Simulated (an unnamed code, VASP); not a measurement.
# Cu2O in two plane-wave programs, part 2 of 2

One calculation is typed for both programs; each brings its own data sets. How far apart do they land? The structure shown is the end of the unnamed-code relaxation below.

VASP 6.6.1 and the unnamed code.

So far: The starting structure; the unnamed code: relaxation, PBEsol; VASP: single point, PBEsol, pair 1; Side by side.

### 5. The unnamed code: relaxation, PBEsol

Level of this step: the unnamed code beside VASP: Kohn-Sham DFT, plane waves, PBEsol (unnamed code).

This run makes the geometry at which the two programs are then compared. The cell compared in this pair holds 75.37 Å³, against 75.08 Å³ for the pair before.

The structure compared here is the end of the unnamed-code relaxation.

input.yaml

```yaml
crystal:
  lattice:
    - [4.1905265525, 0.0, 0.0]
    - [0.0, 4.1905265525, 0.0]
    - [0.0, 0.0, 4.34885879]
  atoms:
    - { symbol: Cu, position: [0.25, 0.25, 0.25] }
    - { symbol: Cu, position: [0.25, 0.75, 0.75] }
    - { symbol: Cu, position: [0.75, 0.75, 0.25] }
    - { symbol: Cu, position: [0.75, 0.25, 0.75] }
    - { symbol: O, position: [0.0, 0.0, 0.0] }
    - { symbol: O, position: [0.5, 0.5, 0.5] }
kpoints:
  mp_grid: { grid: [7, 7, 7] }
scf:
  occupations: { method: fermi_dirac, width: 0.02 }
hamiltonian:
  xc: pbesol
  pseudopotentials: { kind: paw, paw: { folder: soft_1 }, xc_functional: pbe }
basis:
  ecutwfc: 600
output:
  forces: true
  stress: true
relax:
  f_tol: 0.005
  max_steps: 70
  cell: { stress_tol: 0.02, p_target: 0, fix: [c, alpha, beta, gamma] }
```

Launch:

```console
> dft run input.yaml --threads 4 --pin off --max-ram 10240MiB --backend cpu --events-out ev --progress --plain --runs-dir out
```

Numbers of over 12 decimals in the logs are rounded to 6 here.

What it wrote:

```text
[...]
Crystal: 6 atoms, lattice volume = 76.368 Å³
Basis set: ecut = 600 eV, 2557 PW (Γ), exchange–correlation on 72×72×72 points (8 copies of the dense FFT grid, shifted against one another)
Bands: 53, of which v1, the nominal top of the filled ones, is band 44 counted from 1 (43 counted from 0)
Symmetry: 16 space group operations
[...]
k-points: 40 of 343
[...]
cell:  # Å, volume = 75.3719 Å³
    - [4.163102, 0, 0.0]
    - [0, 4.163102, 0.0]
    - [0.0, 0.0, 4.34885879]
  atoms:
    - { symbol: Cu, position: [0.25, 0.25, 0.250000] }
    - { symbol: Cu, position: [0.25, 0.75, 0.750000] }
    - { symbol: Cu, position: [0.75, 0.75, 0.250000] }
    - { symbol: Cu, position: [0.75, 0.25, 0.750000] }
    - { symbol: O, position: [0, 0, 0] }
    - { symbol: O, position: [0.5, 0.5, 0.500000] }
[key lines of the parts left out:]
SCF converged after 7 iterations
Free energy (F): -27473.988945 eV
Fermi energy:    11.298044 eV
P = ⅓ Tr σ = -0.2639 GPa (-2.639 kbar)
```

Together with a second run for the bands (not shown), it took 51 s on 4 threads of Arm Neoverse N1, shared host.

### 6. VASP: single point, PBEsol, pair 2

The same cell, functional, mesh and smearing now go to VASP, with its own data sets.

INCAR

```
SYSTEM = Cu2O
PREC = Accurate
ENCUT = 600
EDIFF = 1E-06
NELM = 120
ISMEAR = -1
SIGMA = 0.02
LREAL = .FALSE.
ALGO = Normal
GGA = PS
NBANDS = 34
LASPH = .TRUE.
LORBIT = 11
LWAVE = .FALSE.
LCHARG = .FALSE.
ISIF = 2
GGA_COMPAT = .FALSE.
EFERMI = MIDGAP
KPAR = 2
```

POSCAR

```
Cu2O
1.0
    4.1631024555      0.0000000000      0.0000000000
    0.0000000000      4.1631024555      0.0000000000
    0.0000000000      0.0000000000      4.3488587900
Cu O
4 2
Direct
    0.2500000000      0.2500000000      0.2500000000
    0.2500000000      0.7500000000      0.7500000000
    0.7500000000      0.7500000000      0.2500000000
    0.7500000000      0.2500000000      0.7500000000
    0.0000000000      0.0000000000      0.0000000000
    0.5000000000      0.5000000000      0.5000000000
```

KPOINTS

```
Automatic mesh
0
Gamma
7 7 7
0 0 0
```

PAW data sets: Cu and O (PBE family, release 64).

Launch:

```console
> mpirun -np 2 vasp_std
```

What it wrote:

```text
[banner, memory and clock lines left out]
running    2 mpi-ranks, on    1 nodes
[...]
[... a notice as in an earlier step ...]

 LDA part: xc-table for (Slater+PW92), standard interpolation
 POSCAR, INCAR and KPOINTS ok, starting setup
[...]
entering main loop
       N       E                     dE             d eps       ncg     rms          rms(c)
DAV:   1     0.557089964353E+03    0.55709E+03   -0.28081E+04  2720   0.294E+03
DAV:   2     0.645638968589E+02   -0.49253E+03   -0.47774E+03  2724   0.506E+02
DAV:   3    -0.290999773935E+02   -0.93664E+02   -0.90127E+02  3762   0.241E+02
DAV:   4    -0.362193668389E+02   -0.71194E+01   -0.69987E+01  4122   0.721E+01
[...]
DAV:  13    -0.299653559420E+02    0.17259E-05   -0.20737E-04  3688   0.220E-01    0.152E-02
DAV:  14    -0.299653523737E+02    0.35683E-05   -0.22988E-05  3624   0.105E-01    0.425E-03
DAV:  15    -0.299653521398E+02    0.23386E-06   -0.76643E-07  1604   0.172E-02
   1 F= -.29965352E+02 E0= -.29965352E+02  d E =-.117479E-07
```

Parts of OUTCAR (step 6):

```text
  Total        0.3656006      0.3656006      0.0325833      0.0000000      0.0000000     -0.0000000
  in kB        7.7715568      7.7715568      0.6926224      0.0000000      0.0000000     -0.0000000
  external PRESSURE =       5.4119120 kB  Pullay stress =       0.0000000 kB

 POSITION                                       TOTAL-FORCE (eV/Angst)
 -----------------------------------------------------------------------------------
      1.04078      1.04078      1.08721        -0.000000     -0.000000     -0.000000
      1.04078      3.12233      3.26164        -0.000000     -0.000000     -0.000000
      3.12233      3.12233      1.08721        -0.000000      0.000000      0.000000
      3.12233      1.04078      3.26164         0.000000      0.000000      0.000000
      0.00000      0.00000      0.00000        -0.000000     -0.000000     -0.000000
      2.08155      2.08155      2.17443         0.000000     -0.000000     -0.000000
 -----------------------------------------------------------------------------------
    total drift:                                0.000000      0.000000      0.000000

  FREE ENERGIE OF THE ION-ELECTRON SYSTEM (eV)
  ---------------------------------------------------
  free  energy   TOTEN  =       -29.9653521398 eV

  energy  without entropy=      -29.9653521280  energy(sigma->0) =      -29.96535213

[... 1 part as in an earlier step ...]

[... 2 further parts left out ...]
[key lines of the parts left out:]
E-fermi :   5.2012
```

The run ends at a pressure of 0.54 GPa.

### 7. Differences

What differs besides the data sets and the points named for the pairs above, as far as they apply: the data sets hold 88 valence electrons in the unnamed code (on its PAW soft_1 files) and 56 in VASP. Total energies have different zeros and are not compared.

Compared:

```csv
quantity,unnamed code,VASP,difference
pressure (GPa),-0.26,0.54,-0.81
gap on the k mesh (eV),0.512,0.521,-0.009
```

A gap on the mesh is an upper bound, since the band edges may lie between its points.

### 8. Summary of results

```
difference in gap on the k mesh (single point, PBEsol, pair 1) : -0.0090 eV
difference in pressure (single point, PBEsol, pair 1)          : -0.81 GPa
difference in gap on the k mesh (single point, PBEsol, pair 2) : -0.0093 eV
difference in pressure (single point, PBEsol, pair 2)          : -0.81 GPa
```

What this shows: The difference in pressure is -0.81 GPa (single point, PBEsol, pair 1), within the 1 GPa picked in this series as the mark of a large difference. The data sets hold unlike numbers of valence electrons (88 in the unnamed code and 56 in VASP), so part of the differences may come from the potentials. Such differences can come from data sets, numerical settings and the points named under the comparisons, not from the functional's error against experiment.

[Lines on the potential files, build, host, timing and source positions are cut from VASP's logs without a mark.]

[Logs are printed without paths, hosts, clocks, repeated set-up lines and the standing remarks that a program may print on its own settings, such as how far it seeks lower states.]

[Hosts, paths, dates, database ids (printed as entryN), source tags and the programs' standing remarks are cut or masked in the printed files.]

[VASP runs that did not converge can be left out without a line of their own.]
